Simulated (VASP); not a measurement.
# NaLiZnS2 (P3m1) in VASP: a series of runs, part 2 of 2

VASP 6.6.1. Earlier steps stand in the parts before.

## (4) Single point, PBEsol (strain -0.030 along x and y, +0.000 along z)

Input file INCAR:

```
PREC     = Accurate       # precision mode
ENCUT    = 520            # plane-wave cutoff, eV
EDIFF    = 1E-7           # SCF threshold, eV
ISMEAR   = 0              # smearing method
SIGMA    = 0.05           # smearing width, eV
LREAL    = False          # projectors in reciprocal space
LASPH    = True           # aspherical terms in the spheres
NELM     = 100            # most SCF steps
ALGO     = Normal         # electronic algorithm
ISIF     = 2              # what is computed and relaxed
LWAVE    = False          # write WAVECAR
LCHARG   = False          # write CHGCAR
GGA      = PS             # functional
NBANDS   = 25             # bands
```

Input file KPOINTS:

```
regular mesh
0
Gamma
  9 9 4
```

Input file POSCAR:

```
NaLiZnS2
1.0
    3.8625946095      0.0000000000      0.0000000000
   -1.9312973048      3.3451050564      0.0000000000
    0.0000000000      0.0000000000      6.8238500000
Na Li Zn S
1 1 1 2
Direct
    0.0000000000      0.0000000000      0.0261640000
    0.3333333333      0.6666666667      0.3566470000
    0.6666666667      0.3333333333      0.6116340000
    0.3333333333      0.6666666667      0.7338120000
    0.6666666667      0.3333333333      0.2717430000
```

Potentials or basis: VASP PAW PBE potentials, release 64 (Na_pv, Li_sv, Zn, S).

Launch:

```
cat potpaw_PBE.64/Na_pv/POTCAR potpaw_PBE.64/Li_sv/POTCAR potpaw_PBE.64/Zn/POTCAR potpaw_PBE.64/S/POTCAR > POTCAR
mpirun -np 1 vasp_std > vasp.out
```

OUTCAR:

```text
PREC = Accurate
   ENCUT = 520
   EDIFF = 1E-7
   ISMEAR = 0
   LREAL = False
   LASPH = True
   NELM = 100
   ISIF = 2
   GGA = PS

 ion  position               nearest neighbor table
   1  0.000  0.000  0.026-   5 2.79   5 2.79   5 2.79
   2  0.333  0.667  0.357-   5 2.30   5 2.30   5 2.30   4 2.57
   3  0.667  0.333  0.612-   5 2.32   4 2.38   4 2.38   4 2.38
   4  0.333  0.667  0.734-   3 2.38   3 2.38   3 2.38   2 2.57
   5  0.667  0.333  0.272-   2 2.30   2 2.30   2 2.30   3 2.32   1 2.79   1 2.79   1 2.79

  LATTYP: Found a hexagonal cell.
 ALAT       =     3.8625946095
 C/A-ratio  =     1.7666492837

  Lattice vectors:

 A1 = (   3.8625946095,   0.0000000000,   0.0000000000)
 A2 = (  -1.9312973048,   3.3451050564,   0.0000000000)
 A3 = (   0.0000000000,   0.0000000000,   6.8238500000)

Analysis of symmetry for initial positions (statically):
=====================================================================
 Subroutine PRICEL returns:
 Original cell was already a primitive cell.

 Routine SETGRP: Setting up the symmetry group for a
 hexagonal supercell.

[... 168 lines left out ...]
  ---------------------------------------------------
  free energy    TOTEN  =       -19.09195115 eV

  energy without entropy =      -19.09195115  energy(sigma->0) =      -19.09195115

 E-fermi :   2.3249     XC(G=0):  -9.3790

 val. band max:        2.0986955027   @ k =   0.0000   0.0000   0.0000
 cond. band min:       4.0244862021   @ k =   0.0000   0.0000   0.0000
 fundamental gap:      1.9257906994
 Fermi energy:         2.3248574571

 k-point     1 :       0.0000    0.0000    0.0000
  band No.  band energies     occupation
      1     -41.2144      2.00000
      2     -20.3473      2.00000
      3     -20.3427      2.00000
      4     -20.3427      2.00000
      5     -10.6064      2.00000
      6      -9.1343      2.00000
[... 661 lines left out ...]
     24      10.2440      0.00000
     25      11.0329      0.00000

 [... further k-points ...]
[... 5 lines left out ...]
  --------------------------------------------------------------------------------------
  -------------------------------------------------------------------------------------
  Total        1.0274800      1.0274800     -0.2386130     -0.0000000      0.0000000      0.0000000
  in kB       18.6709153     18.6709153     -4.3359698     -0.0000000      0.0000000      0.0000000
  external PRESSURE =      11.0019536 kB  Pullay stress =       0.0000000 kB

 VOLUME and BASIS-vectors are now :
 -----------------------------------------------------------------------------
  energy-cutoff  :      520.00
  volume of cell :       88.17
      direct lattice vectors                 reciprocal lattice vectors
     3.862594609  0.000000000  0.000000000     0.258893335  0.149472137  0.000000000
    -1.931297305  3.345105056  0.000000000     0.000000000  0.298944273  0.000000000
     0.000000000  0.000000000  6.823850000     0.000000000  0.000000000  0.146544839

 POSITION                                       TOTAL-FORCE (eV/Angst)
 -----------------------------------------------------------------------------------
      0.00000      0.00000      0.17854         0.000000     -0.000000     -0.028945
     -0.00000      2.23007      2.43371         0.000000     -0.000000      0.070668
      1.93130      1.11504      4.17370        -0.000000     -0.000000     -0.116602
     -0.00000      2.23007      5.00742         0.000000     -0.000000      0.028424
      1.93130      1.11504      1.85433        -0.000000      0.000000      0.046456
 -----------------------------------------------------------------------------------
    total drift:                               -0.000000      0.000001      0.000034

  FREE ENERGIE OF THE ION-ELECTRON SYSTEM (eV)
  ---------------------------------------------------
  free  energy   TOTEN  =       -19.0919511520 eV

  energy  without entropy=      -19.0919511520  energy(sigma->0) =      -19.09195115
```

OSZICAR:

```text
N       E                     dE             d eps       ncg     rms          rms(c)
DAV:   1     0.253061228573E+03    0.25306E+03   -0.15092E+04  2150   0.155E+03
DAV:   2     0.796114148315E+01   -0.24510E+03   -0.23334E+03  2207   0.366E+02
DAV:   3    -0.184357663200E+02   -0.26397E+02   -0.26110E+02  3158   0.113E+02
DAV:   4    -0.203884783774E+02   -0.19527E+01   -0.19376E+01  3721   0.224E+01
DAV:   5    -0.204427502238E+02   -0.54272E-01   -0.54204E-01  2954   0.320E+00    0.765E+00
DAV:   6    -0.192553733938E+02    0.11874E+01   -0.19069E+00  3247   0.497E+01    0.628E+00
DAV:   7    -0.191205431347E+02    0.13483E+00   -0.16672E+00  2744   0.784E+00    0.285E+00
DAV:   8    -0.191001188967E+02    0.20424E-01   -0.12845E-01  2858   0.232E+00    0.148E+00
DAV:   9    -0.190922463756E+02    0.78725E-02   -0.21952E-02  2871   0.934E-01    0.276E-01
DAV:  10    -0.190922483796E+02   -0.20039E-05   -0.40425E-03  2766   0.367E-01    0.166E-01
DAV:  11    -0.190919543619E+02    0.29402E-03   -0.96757E-04  3150   0.271E-01    0.750E-02
DAV:  12    -0.190919378779E+02    0.16484E-04   -0.28708E-04  3047   0.148E-01    0.878E-02
DAV:  13    -0.190919485334E+02   -0.10655E-04   -0.12001E-04  2962   0.584E-02    0.252E-02
DAV:  14    -0.190919507183E+02   -0.21850E-05   -0.93664E-06  2868   0.285E-02    0.880E-03
DAV:  15    -0.190919511708E+02   -0.45250E-06   -0.17216E-06  2555   0.966E-03    0.267E-03
DAV:  16    -0.190919511520E+02    0.18785E-07   -0.34926E-07  2508   0.327E-03
   1 F= -.19091951E+02 E0= -.19091951E+02  d E =-.227015E-12
```

stdout:

```text
POSCAR found type information on POSCAR NaLiZnS
 POSCAR found :  4 types and       5 ions
 scaLAPACK will be used
 -----------------------------------------------------------------------------
|                                                                             |
|                                                                             |
|     You enforced a specific xc type in the INCAR file but a different       |
|     I HOPE YOU KNOW WHAT YOU ARE DOING!                                     |
|                                                                             |
 -----------------------------------------------------------------------------

 LDA part: xc-table for (Slater+PW92), standard interpolation
 POSCAR, INCAR and KPOINTS ok, starting setup
 FFT: planning ... GRIDC
 FFT: planning ... GRID_SOFT
 FFT: planning ... GRID
 WAVECAR not read
 entering main loop
```

It took 63 s on 1 thread of AMD EPYC 9R45 (Zen 5), shared host; peak memory 0.23 GiB.

What came out:

- Free energy: -19.0920 eV
- Largest force: 0.117 eV/Å
- Band gap on the k mesh: 1.93 eV, direct

Forces on the atoms (eV/Å):
```
Na   0.000  0.000 -0.029
Li   0.000  0.000  0.071
Zn   0.000  0.000 -0.117
S    0.000  0.000  0.028
S    0.000  0.000  0.046
```

Levels at points of the mesh, in eV from the valence-band top:
| k point | band 14 | band 15 | band 16 | band 17 | band 18 | band 19 | band 20 | band 21 |
| --- | --- | --- | --- | --- | --- | --- | --- | --- |
| (0.00, 0.00, 0.00) | -0.88 | -0.41 | 0.00 | 0.00 | 1.93 | 4.74 | 6.29 | 6.29 |
| (0.00, 0.00, 0.50) | -0.82 | -0.82 | -0.08 | -0.08 | 2.72 | 5.57 | 6.22 | 6.22 |

Caveat: the cell differs from its parent crystal (strain -0.030 along x and y, +0.000 along z); the cutoff is under 1.25 times the usual one of these potentials, so pressure, stress and relaxed cells hold a basis-set (Pulay) error; the PAW data sets were made with another functional, which shifts forces and pressure a little. A k mesh can miss the band edges.

## (5) Single point, PBEsol (strain -0.015 along x and y, -0.030 along z)

Input file INCAR:

```
SYSTEM = NaLiZnS2
ALGO = Normal
EDIFF = 1E-7
ENCUT = 520
GGA = PS
ISIF = 2
ISMEAR = 0
LASPH = .TRUE.
LCHARG = .FALSE.
LREAL = .FALSE.
LWAVE = .FALSE.
NBANDS = 25
NELM = 60
PREC = Accurate
SIGMA = 0.05
```

Input file KPOINTS:

```
k-points
0
G
  9 9 4
  0 0 0
```

POSCAR: that of step 4 with these lines changed.

```diff
@@ -2,5 +2,5 @@
 1.0
-    3.8625946095      0.0000000000      0.0000000000
-   -1.9312973048      3.3451050564      0.0000000000
-    0.0000000000      0.0000000000      6.8238500000
+    3.9223254540      0.0000000000      0.0000000000
+   -1.9611627270      3.3968334851      0.0000000000
+    0.0000000000      0.0000000000      6.6191345000
 Na Li Zn S
```

Launch:

```
cat potpaw_PBE.64/Na_pv/POTCAR potpaw_PBE.64/Li_sv/POTCAR potpaw_PBE.64/Zn/POTCAR potpaw_PBE.64/S/POTCAR > POTCAR
mpirun -np 1 vasp_std > vasp.out
```

Run time: 56 s. Hardware: 1 thread of AMD EPYC 9R45 (Zen 5), shared host; peak memory 0.23 GiB.

Results (log left out):

```yaml
Free_energy: -19.0943 eV
Largest_force: 0.373 eV/Å
Band_gap_on_the_k_mesh: 1.95 eV, direct
```

Forces in eV/Å, atoms in the order of the input:
```
Na   0.000  0.000 -0.070
Li   0.000  0.000  0.022
Zn   0.000  0.000  0.272
S    0.000  0.000  0.149
S    0.000  0.000 -0.373
```

Levels at points of the mesh, in eV from the valence-band top:
| k point | band 14 | band 15 | band 16 | band 17 | band 18 | band 19 | band 20 | band 21 |
| --- | --- | --- | --- | --- | --- | --- | --- | --- |
| (0.00, 0.00, 0.00) | -0.91 | -0.19 | 0.00 | 0.00 | 1.95 | 4.93 | 6.26 | 6.26 |
| (0.00, 0.00, 0.50) | -0.83 | -0.83 | -0.10 | -0.10 | 2.69 | 5.66 | 6.17 | 6.17 |

Caveat: the cell differs from its parent crystal (strain -0.015 along x and y, -0.030 along z); the cutoff is under 1.25 times the usual one of these potentials, so pressure, stress and relaxed cells hold a basis-set (Pulay) error; the PAW data sets were made with another functional, which shifts forces and pressure a little. A k mesh can miss the band edges.

## (6) Single point, PBEsol (strain -0.030 along x and y, +0.015 along z)

Input file INCAR:

```
ALGO = Normal
EDIFF = 1E-6
ENCUT = 520
GGA = PS
ISIF = 2
ISMEAR = 0
LASPH = T
LCHARG = F
LREAL = F
LWAVE = F
NBANDS = 25
NELM = 100
PREC = Accurate
SIGMA = 0.05
```

Input file KPOINTS:

```
k-points
0
Gamma
  9 9 4
```

POSCAR: that of step 5 with these lines changed.

```diff
@@ -2,5 +2,5 @@
 1.0
-    3.9223254540      0.0000000000      0.0000000000
-   -1.9611627270      3.3968334851      0.0000000000
-    0.0000000000      0.0000000000      6.6191345000
+    3.8625946095      0.0000000000      0.0000000000
+   -1.9312973048      3.3451050564      0.0000000000
+    0.0000000000      0.0000000000      6.9262077500
 Na Li Zn S
```

Potentials or basis: VASP PAW PBE potentials, release 64 (Na_pv, Li_sv, Zn, S).

Launch:

```
cat potpaw_PBE.64/Na_pv/POTCAR potpaw_PBE.64/Li_sv/POTCAR potpaw_PBE.64/Zn/POTCAR potpaw_PBE.64/S/POTCAR > POTCAR
mpirun -np 1 vasp_std > vasp.out
```

OUTCAR:

```text
EDIFF = 1E-6
   ENCUT = 520
   GGA = PS
   ISIF = 2
   ISMEAR = 0
   LASPH = T
   LREAL = F
   NELM = 100
   PREC = Accurate

 ion  position               nearest neighbor table
   1  0.000  0.000  0.026-
   2  0.333  0.667  0.357-   5 2.31   5 2.31   5 2.31   4 2.61
   3  0.667  0.333  0.612-   5 2.35   4 2.39   4 2.39   4 2.39
   4  0.333  0.667  0.734-   3 2.39   3 2.39   3 2.39   2 2.61
   5  0.667  0.333  0.272-   2 2.31   2 2.31   2 2.31   3 2.35

  LATTYP: Found a hexagonal cell.
 ALAT       =     3.8625946095
 C/A-ratio  =     1.7931490229

  Lattice vectors:

 A1 = (   3.8625946095,   0.0000000000,   0.0000000000)
 A2 = (  -1.9312973048,   3.3451050564,   0.0000000000)
 A3 = (   0.0000000000,   0.0000000000,   6.9262077500)

Analysis of symmetry for initial positions (statically):
=====================================================================
 Subroutine PRICEL returns:
 Original cell was already a primitive cell.

 Routine SETGRP: Setting up the symmetry group for a
 hexagonal supercell.

 Subroutine GETGRP returns: Found  6 space group operations
 (whereof  6 operations were pure point group operations)
 out of a pool of 24 trial point group operations.

The static configuration has the point symmetry C_3v.

Analysis of symmetry for dynamics (positions and initial velocities):
=====================================================================
 Subroutine PRICEL returns:
 Original cell was already a primitive cell.

 Routine SETGRP: Setting up the symmetry group for a
 hexagonal supercell.

 Subroutine GETGRP returns: Found  6 space group operations
 (whereof  6 operations were pure point group operations)
 out of a pool of 24 trial point group operations.

The dynamic configuration has the point symmetry C_3v.

[... 114 lines left out ...]
   PSTRESS=    0.0 pullay stress
   NELECT =      34.0000    total number of electrons
   NUPDOWN=      -1.0000    fix difference up-down
   EMIN   =  10.00;   EMAX   =-10.00  energy-range for DOS
   EFERMI =   0.00;   METHOD = LEGACY
   ISMEAR =     0;   SIGMA  =   0.05  broadening in eV -4-tet -1-fermi 0-gaus
   EFERMI_NEDOS =   21; number of points for ismear=-14 and -15
   IALGO  =     38    algorithm
   IMIX   =      4    mixing-type and parameters
     AMIX     =   0.40;   BMIX     =  1.00
     AMIX_MAG =   1.60;   BMIX_MAG =  1.00
  volume/ion in A,a.u.               =      17.90       120.78
  Fermi-wavevector in a.u.,A,eV,Ry     =   1.185695  2.240639 19.128060  1.405873
  Thomas-Fermi vector in A             =   2.321883
   LORBIT       =      0    0 simple, 1 ext, 2 COOP (PROOUT), +10 PAW based schemes
   GGA     = PS    functional components
   LHFCALC =     F    Hartree Fock is set to
   AEXX    =    0.0000 exact exchange contribution
   IVDW    =     0    specifies the selected vdW correction
   LEPSILON=     F    determine dielectric tensor
   LRPA    =     F    only Hartree local field effects (RPA)
 non-spin polarized calculation
 Gauss-broadening in eV      SIGMA  =   0.05
  energy-cutoff  :      520.00
  volume of cell :       89.49
 maximum number of plane-waves:      2428
 NGX is ok and might be reduce to    30
   NGX = 15   NGY = 15   NGZ = 25

 number of electron      33.9999988 magnetization

 Free energy of the ion-electron system (eV)
  ---------------------------------------------------
  ext. energy  EPLUGINS =         0.00000000
  ---------------------------------------------------
  free energy    TOTEN  =       -19.08194448 eV

  energy without entropy =      -19.08194448  energy(sigma->0) =      -19.08194448

 E-fermi :   2.3516     XC(G=0):  -9.3131

 val. band max:        2.0292517516   @ k =   0.0000   0.0000   0.0000
 cond. band min:       3.8703163058   @ k =   0.0000   0.0000   0.0000
 fundamental gap:      1.8410645543
 Fermi energy:         2.3516177430

 k-point     1 :       0.0000    0.0000    0.0000
  band No.  band energies     occupation
      1     -41.2971      2.00000
      2     -20.4834      2.00000
      3     -20.4827      2.00000
      4     -20.4827      2.00000
      5     -10.6743      2.00000
      6      -9.1785      2.00000
[... 661 lines left out ...]
     24      10.0203      0.00000
     25      10.9212      0.00000

 [... further k-points ...]
[... 5 lines left out ...]
  --------------------------------------------------------------------------------------
  -------------------------------------------------------------------------------------
  Total        0.8187355      0.8187355     -1.1647734     -0.0000000     -0.0000000      0.0000000
  in kB       14.6578344     14.6578344    -20.8529560     -0.0000000     -0.0000000      0.0000000
  external PRESSURE =       2.8209043 kB  Pullay stress =       0.0000000 kB

 VOLUME and BASIS-vectors are now :
 -----------------------------------------------------------------------------
  energy-cutoff  :      520.00
  volume of cell :       89.49
      direct lattice vectors                 reciprocal lattice vectors
     3.862594609  0.000000000  0.000000000     0.258893335  0.149472137  0.000000000
    -1.931297305  3.345105056  0.000000000     0.000000000  0.298944273  0.000000000
     0.000000000  0.000000000  6.926207750     0.000000000  0.000000000  0.144379152

 POSITION                                       TOTAL-FORCE (eV/Angst)
 -----------------------------------------------------------------------------------
      0.00000      0.00000      0.18122         0.000000     -0.000000      0.004137
     -0.00000      2.23007      2.47021         0.000000     -0.000000      0.068851
      1.93130      1.11504      4.23630         0.000000      0.000000     -0.227827
     -0.00000      2.23007      5.08253         0.000000     -0.000000     -0.066002
      1.93130      1.11504      1.88215        -0.000000      0.000000      0.220842
 -----------------------------------------------------------------------------------
    total drift:                               -0.000000      0.000001      0.001142

  FREE ENERGIE OF THE ION-ELECTRON SYSTEM (eV)
  ---------------------------------------------------
  free  energy   TOTEN  =       -19.0819444783 eV

  energy  without entropy=      -19.0819444783  energy(sigma->0) =      -19.08194448
```

OSZICAR:

```text
N       E                     dE             d eps       ncg     rms          rms(c)
DAV:   1     0.252666777499E+03    0.25267E+03   -0.14942E+04  2150   0.154E+03
DAV:   2     0.799041183002E+01   -0.24468E+03   -0.23232E+03  2198   0.368E+02
DAV:   3    -0.185872399538E+02   -0.26578E+02   -0.26287E+02  3291   0.113E+02
DAV:   4    -0.203837380592E+02   -0.17965E+01   -0.17821E+01  3680   0.223E+01
DAV:   5    -0.204413286246E+02   -0.57591E-01   -0.57556E-01  3000   0.327E+00    0.747E+00
DAV:   6    -0.192521431193E+02    0.11892E+01   -0.19077E+00  3269   0.489E+01    0.613E+00
DAV:   7    -0.191126306190E+02    0.13951E+00   -0.16107E+00  2743   0.771E+00    0.279E+00
DAV:   8    -0.190905143355E+02    0.22116E-01   -0.12818E-01  2832   0.233E+00    0.144E+00
DAV:   9    -0.190823645606E+02    0.81498E-02   -0.22861E-02  2891   0.948E-01    0.274E-01
DAV:  10    -0.190822946780E+02    0.69883E-04   -0.43004E-03  2790   0.373E-01    0.170E-01
DAV:  11    -0.190819448326E+02    0.34985E-03   -0.10811E-03  3121   0.290E-01    0.809E-02
DAV:  12    -0.190819307445E+02    0.14088E-04   -0.30876E-04  3065   0.152E-01    0.900E-02
DAV:  13    -0.190819417314E+02   -0.10987E-04   -0.12354E-04  2913   0.582E-02    0.243E-02
DAV:  14    -0.190819442385E+02   -0.25071E-05   -0.10893E-05  2916   0.297E-02    0.921E-03
DAV:  15    -0.190819444783E+02   -0.23982E-06   -0.17142E-06  2023   0.951E-03
   1 F= -.19081944E+02 E0= -.19081944E+02  d E =-.154280E-21
```

Run time: 54 s. Hardware: 1 thread of AMD EPYC 9R45 (Zen 5), shared host; peak memory 0.23 GiB.

Results:

```
Free energy            : -19.0819 eV
Largest force          : 0.228 eV/Å
Band gap on the k mesh : 1.84 eV, direct
```

Forces in eV/Å, atoms in the order of the input:
```
Na   0.000  0.000  0.004
Li   0.000  0.000  0.069
Zn   0.000  0.000 -0.228
S    0.000  0.000 -0.066
S    0.000  0.000  0.221
```

Levels at points of the mesh, in eV from the valence-band top:
```tsv
k point	band 13	band 14	band 15	band 16	band 17	band 18	band 19	band 20	band 21	band 22
(0.00, 0.00, 0.00)	-0.88	-0.88	-0.50	0.00	0.00	1.84	4.63	6.28	6.28	6.63
(0.00, 0.00, 0.50)	-1.80	-0.83	-0.83	-0.06	-0.06	2.66	5.42	6.22	6.22	6.49
```

Caveat: the cell differs from its parent crystal (strain -0.030 along x and y, +0.015 along z); the cutoff is under 1.25 times the usual one of these potentials, so pressure, stress and relaxed cells hold a basis-set (Pulay) error; the PAW data sets were made with another functional, which shifts forces and pressure a little. A k mesh can miss the band edges.

## (7) Overview

```tsv
cell	gap on the mesh (eV)	largest force (eV/Å)
a = 3.863, b = 3.863, c = 6.619 Å, angles 90.0, 90.0, 120.0°, 5 atoms	2.08	0.41
a = 3.863, b = 3.863, c = 6.721 Å, angles 90.0, 90.0, 120.0°, 5 atoms	2.00	0.16
a = 3.863, b = 3.863, c = 6.824 Å, angles 90.0, 90.0, 120.0°, 5 atoms	1.93	0.12
a = 3.922, b = 3.922, c = 6.619 Å, angles 90.0, 90.0, 120.0°, 5 atoms	1.95	0.37
a = 3.863, b = 3.863, c = 6.926 Å, angles 90.0, 90.0, 120.0°, 5 atoms	1.84	0.23
```

Alike in all rows: task single point; level PBEsol; potentials or basis VASP PAW PBE potentials, release 64 (Na_pv, Li_sv, Zn, S); no spin polarisation; k mesh 9 × 9 × 4; cutoff (eV) 520; smearing gaussian 0.05 eV.

Caveats: the cutoff is under 1.25 times the usual one of these potentials, so pressure, stress and relaxed cells hold a basis-set (Pulay) error; the PAW data sets were made with another functional, which shifts forces and pressure a little.

Absolute energies hang on the potentials; compare differences alone.
